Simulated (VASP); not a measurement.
# TiW (Cmmm) in VASP: single point with PBEsol

Aim: the single point of TiW with PBEsol.

Everything below comes from runs of VASP 6.6.1. Logs are shortened: lines on timing, memory, paths and dates and some standing lists are left out, and cuts for length are marked.

### 1 The cell of the first run

Symmetry: Cmmm, No. 65, orthorhombic system. Conventional cell: a = 3.187 Å, b = 4.509 Å, c = 4.468 Å, α = 90.00°, β = 90.00°, γ = 90.00°. Within 3.6 Å of Ti (site symmetry mmm) lie 8 W at 2.74 to 3.17 Å and 6 Ti at 2.76 to 3.19 Å. Within 3.6 Å of W (site symmetry mmm) lie 8 Ti at 2.74 to 3.17 Å and 6 W at 2.76 to 3.19 Å.

### 2 Single point, PBEsol, collinear spin

The input, INCAR:

```
SYSTEM = TiW
ALGO = Normal
EDIFF = 1E-6
ENCUT = 520
GGA = PS
ISIF = 2
ISMEAR = -1
ISPIN = 2
LASPH = .True.
LCHARG = .False.
LMAXMIX = 4
LORBIT = 11
LREAL = .False.
LWAVE = .False.
MAGMOM = 0.2 0.2
NBANDS = 24
NELM = 150
NUPDOWN = 0.4
PREC = Accurate
SIGMA = 0.08
```

The input, KPOINTS:

```
k-points
0
Gamma
  15 15 9
  0 0 0
```

The input, POSCAR:

```
TiW
1.0
    1.5937252200     -2.2546343387      0.0000000000
    1.5937252200      2.2546343387      0.0000000000
    0.0000000000      0.0000000000      4.4681168022
Ti W
1 1
Direct
    0.0000000000      0.0000000000      0.0000000000
    0.5000000000      0.5000000000      0.5000000000
```

Potentials or basis: VASP PAW PBE potentials, release 64 (Ti_sv, W_sv).

Run with:

```
> cat potpaw_PBE.64/Ti_sv/POTCAR potpaw_PBE.64/W_sv/POTCAR > POTCAR
> mpirun -np 1 vasp_std > vasp.out
```

OUTCAR:

```text
SYSTEM = TiW
   EDIFF = 1E-6
   ENCUT = 520
   GGA = PS
   ISIF = 2
   ISMEAR = -1
   ISPIN = 2
   LASPH = .True.
   LORBIT = 11
   LREAL = .False.
   NELM = 150
   NUPDOWN = 0.4
   PREC = Accurate

 ion  position               nearest neighbor table
   1  0.000  0.000  0.000-   2 2.74   2 2.74   2 2.74   2 2.74   2 3.17   2 3.17   2 3.17   2 3.17

   2  0.500  0.500  0.500-   1 2.74   1 2.74   1 2.74   1 2.74   1 3.17   1 3.17   1 3.17   1 3.17

  LATTYP: Found a base centered orthorhombic cell.
 ALAT       =     3.1874504400
 B/A-ratio  =     1.4146945222
 C/A-ratio  =     1.4017839293

  Lattice vectors:

 A1 = (   1.5937252200,  -2.2546343387,   0.0000000000)
 A2 = (   1.5937252200,   2.2546343387,   0.0000000000)
 A3 = (   0.0000000000,   0.0000000000,   4.4681168022)

Analysis of symmetry for initial positions (statically):
=====================================================================
 Subroutine PRICEL returns:
 Original cell was already a primitive cell.

 Routine SETGRP: Setting up the symmetry group for a
 base centered orthorhombic supercell.

 Subroutine GETGRP returns: Found  8 space group operations
 (whereof  8 operations were pure point group operations)
 out of a pool of  8 trial point group operations.

The static configuration has the point symmetry D_2h.

Analysis of symmetry for dynamics (positions and initial velocities):
=====================================================================
 Subroutine PRICEL returns:
 Original cell was already a primitive cell.

 Routine SETGRP: Setting up the symmetry group for a
 base centered orthorhombic supercell.

 Subroutine GETGRP returns: Found  8 space group operations
 (whereof  8 operations were pure point group operations)
 out of a pool of  8 trial point group operations.

The dynamic configuration has the point symmetry D_2h.

Analysis of structural, dynamic, and magnetic symmetry:
=====================================================================
 Subroutine PRICEL returns:
 Original cell was already a primitive cell.

 Routine SETGRP: Setting up the symmetry group for a
 base centered orthorhombic supercell.

 Subroutine GETGRP returns: Found  8 space group operations
 (whereof  8 operations were pure point group operations)
 out of a pool of  8 trial point group operations.

The overall configuration has the point symmetry D_2h.

 Subroutine INISYM returns: Found  8 space group operations
 (whereof  8 operations are pure point group operations),
 and found     1 'primitive' translations

----------------------------------------------------------------------------------------

                                     Primitive cell

  volume of cell :      32.1103

  direct lattice vectors                    reciprocal lattice vectors
     1.593725220 -2.254634339  0.000000000     0.313730368 -0.221765451  0.000000000
     1.593725220  2.254634339  0.000000000     0.313730368  0.221765451  0.000000000
     0.000000000  0.000000000  4.468116802     0.000000000  0.000000000  0.223807936

  length of vectors
     2.761038949  2.761038949  4.468116802     0.384196120  0.384196120  0.223807936

  position of ions in fractional coordinates (direct lattice)
     0.000000000  0.000000000  0.000000000
     0.500000000  0.500000000  0.500000000

  ion indices of the primitive-cell ions
   primitive index   ion index
                 1           1
                 2           2

----------------------------------------------------------------------------------------

 KPOINTS: k-points

Automatic generation of k-mesh.
 Grid dimensions read from file:
 generate k-points for:   15   15    9

 Generating k-lattice:

  Cartesian coordinates                     Fractional coordinates (reciprocal lattice)
     0.020915358 -0.014784363  0.000000000     0.066666667  0.000000000  0.000000000
     0.020915358  0.014784363  0.000000000     0.000000000  0.066666667  0.000000000
     0.000000000  0.000000000  0.024867548     0.000000000  0.000000000  0.111111111

  Length of vectors
     0.025613075  0.025613075  0.024867548

  Shift w.r.t. Gamma in fractional coordinates (k-lattice)
     0.000000000  0.000000000  0.000000000

 Subroutine IBZKPT returns following result:
 ===========================================

 Found    320 irreducible k-points:

 Following reciprocal coordinates:
            Coordinates               Weight
  0.000000  0.000000  0.000000      1.000000
  0.066667  0.000000  0.000000      4.000000
  0.133333  0.000000  0.000000      4.000000
  0.200000 -0.000000  0.000000      4.000000
  0.266667  0.000000  0.000000      4.000000
  0.333333  0.000000  0.000000      4.000000
[... 16 lines left out ...]
  0.133333  0.133333  0.000000      2.000000
  0.200000  0.133333  0.000000      4.000000
 [... further k-points ...]
   k-points           NKPTS =    320   k-points in BZ     NKDIM =    320   number of bands    NBANDS=     24
   number of dos      NEDOS =    301   number of ions     NIONS =      2
   total plane-waves  NPLWV =  20736
   dimension x,y,z NGX =    24 NGY =   24 NGZ =   36
   dimension x,y,z NGXF=    48 NGYF=   48 NGZF=   72
   ions per type =               1   1
   NGX,Y,Z   is equivalent  to a cutoff of  14.45, 14.45, 13.39 a.u.
   NGXF,Y,Z  is equivalent  to a cutoff of  28.90, 28.90, 26.79 a.u.
 SYSTEM =  TiW
   PREC   = accura    normal or accurate (medium, high low for compatibility)
   ISTART =      0    job   : 0-new  1-cont  2-samecut
   ICHARG =      2    charge: 1-file 2-atom 10-const
   ISPIN  =      2    spin polarized calculation?
   LNONCOLLINEAR =      F non collinear calculations
   LSORBIT =      F    spin-orbit coupling
   LASPH  =      T    aspherical Exc in radial PAW
   ENCUT  =  520.0 eV  38.22 Ry    6.18 a.u.   5.13  5.13  8.31*2*pi/ulx,y,z
   NELM   =    150;   NELMIN=  2; NELMDL= -5     # of ELM steps
   EDIFF  = 0.1E-05   stopping-criterion for ELM
   LREAL  =      F    real-space projection
   EDIFFG = 0.1E-04   stopping-criterion for IOM
   NSW    =      0    number of steps for IOM
   IBRION =     -1    ionic relax: 0-MD 1-quasi-New 2-CG
   NFREE  =      0    steps in history (QN), initial steepest desc. (CG)
   ISIF   =      2    stress and relaxation
   ISYM   =      2    0-nonsym 1-usesym 2-fastsym
   POTIM  = 0.5000    time-step for ionic-motion
   TEBEG  =    0.0;   TEEND  =   0.0 temperature during run
   PSTRESS=    0.0 pullay stress
   NELECT =      26.0000    total number of electrons
   NUPDOWN=       0.4000    fix difference up-down
   EMIN   =  10.00;   EMAX   =-10.00  energy-range for DOS
   EFERMI =   0.00;   METHOD = LEGACY
   ISMEAR =    -1;   SIGMA  =   0.08  broadening in eV -4-tet -1-fermi 0-gaus
   EFERMI_NEDOS =   21; number of points for ismear=-14 and -15
   IALGO  =     38    algorithm
   IMIX   =      4    mixing-type and parameters
     AMIX     =   0.40;   BMIX     =  1.00
     AMIX_MAG =   1.60;   BMIX_MAG =  1.00
  volume/ion in A,a.u.               =      16.06       108.35
  Fermi-wavevector in a.u.,A,eV,Ry     =   1.525871  2.883479 31.678219  2.328283
  Thomas-Fermi vector in A             =   2.633982
   LORBIT       =     11    0 simple, 1 ext, 2 COOP (PROOUT), +10 PAW based schemes
   GGA     = PS    functional components
   LHFCALC =     F    Hartree Fock is set to
   AEXX    =    0.0000 exact exchange contribution
   IVDW    =     0    specifies the selected vdW correction
   LEPSILON=     F    determine dielectric tensor
   LRPA    =     F    only Hartree local field effects (RPA)
 spin polarized calculation
  energy-cutoff  :      520.00
  volume of cell :       32.11
 maximum number of plane-waves:       878
 NGX is ok and might be reduce to    24
   NGX = 11   NGY = 11   NGZ = 17

 number of electron      25.9999999 magnetization       0.4000000

 Free energy of the ion-electron system (eV)
  ---------------------------------------------------
  ext. energy  EPLUGINS =         0.00000000
  ---------------------------------------------------
  free energy    TOTEN  =       -22.19915160 eV

  energy without entropy =      -22.14389446  energy(sigma->0) =      -22.17152303

 E-fermi :   9.4815     XC(G=0): -12.8662

 val. band max:        9.5892018751   @ k =   0.4000   0.3333   0.3333
 cond. band min:       9.4823803401   @ k =   0.0667   0.0667   0.4444
 fundamental gap:     -0.1068215350
 Fermi energy:         9.5896129712

 spin component 1

 k-point     1 :       0.0000    0.0000    0.0000
  band No.  band energies     occupation
      1     -63.7935      1.00000
      2     -46.6419      1.00000
      3     -28.0929      1.00000
      4     -27.6567      1.00000
      5     -27.4627      1.00000
      6     -22.8900      1.00000
[... 16 lines left out ...]
     23      25.9708      0.00000
     24      26.1102      0.00000
[... 598 lines left out ...]
      2     -46.5934      1.00000
      3     -28.0048      1.00000
      4     -27.9502      1.00000
      5     -27.6952      1.00000
      6     -22.9590      1.00000
[... 16 lines left out ...]
     23      22.8318      0.00000
     24      26.8416      0.00000

 [... further k-points ...]

 spin component 2

 k-point     1 :       0.0000    0.0000    0.0000
  band No.  band energies     occupation
      1     -63.7751      1.00000
      2     -46.4317      1.00000
      3     -28.0632      1.00000
      4     -27.6342      1.00000
      5     -27.4438      1.00000
      6     -22.7017      1.00000
[... 16 lines left out ...]
     23      26.0935      0.00000
     24      26.3020      0.00000
[... 598 lines left out ...]
      2     -46.3836      1.00000
      3     -27.9764      1.00000
      4     -27.9279      1.00000
      5     -27.6758      1.00000
      6     -22.7458      1.00000
[... 16 lines left out ...]
     23      22.9835      0.00000
     24      26.9604      0.00000

 [... further k-points ...]
[... 5 lines left out ...]
  --------------------------------------------------------------------------------------
  -------------------------------------------------------------------------------------
  Total       -1.1253804     -0.8321073     -0.9178781     -0.0000000      0.0000000      0.0000000
  in kB      -56.1520785    -41.5189018    -45.7985272     -0.0000000      0.0000000      0.0000000
  external PRESSURE =     -47.8231692 kB  Pullay stress =       0.0000000 kB

 VOLUME and BASIS-vectors are now :
 -----------------------------------------------------------------------------
  energy-cutoff  :      520.00
  volume of cell :       32.11
      direct lattice vectors                 reciprocal lattice vectors
     1.593725220 -2.254634339  0.000000000     0.313730368 -0.221765451  0.000000000
     1.593725220  2.254634339  0.000000000     0.313730368  0.221765451  0.000000000
     0.000000000  0.000000000  4.468116802     0.000000000  0.000000000  0.223807936

 POSITION                                       TOTAL-FORCE (eV/Angst)
 -----------------------------------------------------------------------------------
      0.00000      0.00000      0.00000         0.000000      0.000000      0.000000
      1.59373      0.00000      2.23406        -0.000000      0.000000      0.000000
 -----------------------------------------------------------------------------------
    total drift:                                0.000000      0.000000     -0.000000

  FREE ENERGIE OF THE ION-ELECTRON SYSTEM (eV)
  ---------------------------------------------------
  free  energy   TOTEN  =       -22.1991516031 eV

  energy  without entropy=      -22.1438944619  energy(sigma->0) =      -22.17152303

 total charge

# of ion       s       p       d       tot
------------------------------------------
    1        2.243   6.166   1.961  10.370
    2        2.421   6.262   3.379  12.063
--------------------------------------------------
tot          4.664  12.428   5.341  22.433

 magnetization (x)

# of ion       s       p       d       tot
------------------------------------------
    1        0.004   0.016   0.222   0.242
    2       -0.001   0.015   0.033   0.047
--------------------------------------------------
tot          0.004   0.030   0.255   0.289
```

Run time: 7 min. Hardware: 1 thread of AMD EPYC 9R45 (Zen 5), shared host; peak memory 0.43 GiB.

What came out:

- Free energy: -22.1992 eV
- Pressure: -4.8 GPa
- Net moment: 0.40 μB per cell
- Site moments: Ti +0.24; W +0.05 μB
- Valence electrons inside the program's atomic spheres: Ti 10.37; W 12.06

Caveat: the cell stands under tension; the PAW data sets were made with another functional, which shifts forces and pressure a little; spin-orbit coupling is left out, which moves the levels of the heavy elements; the total moment is fixed, so each spin has its own Fermi level and the state may be an excited one.
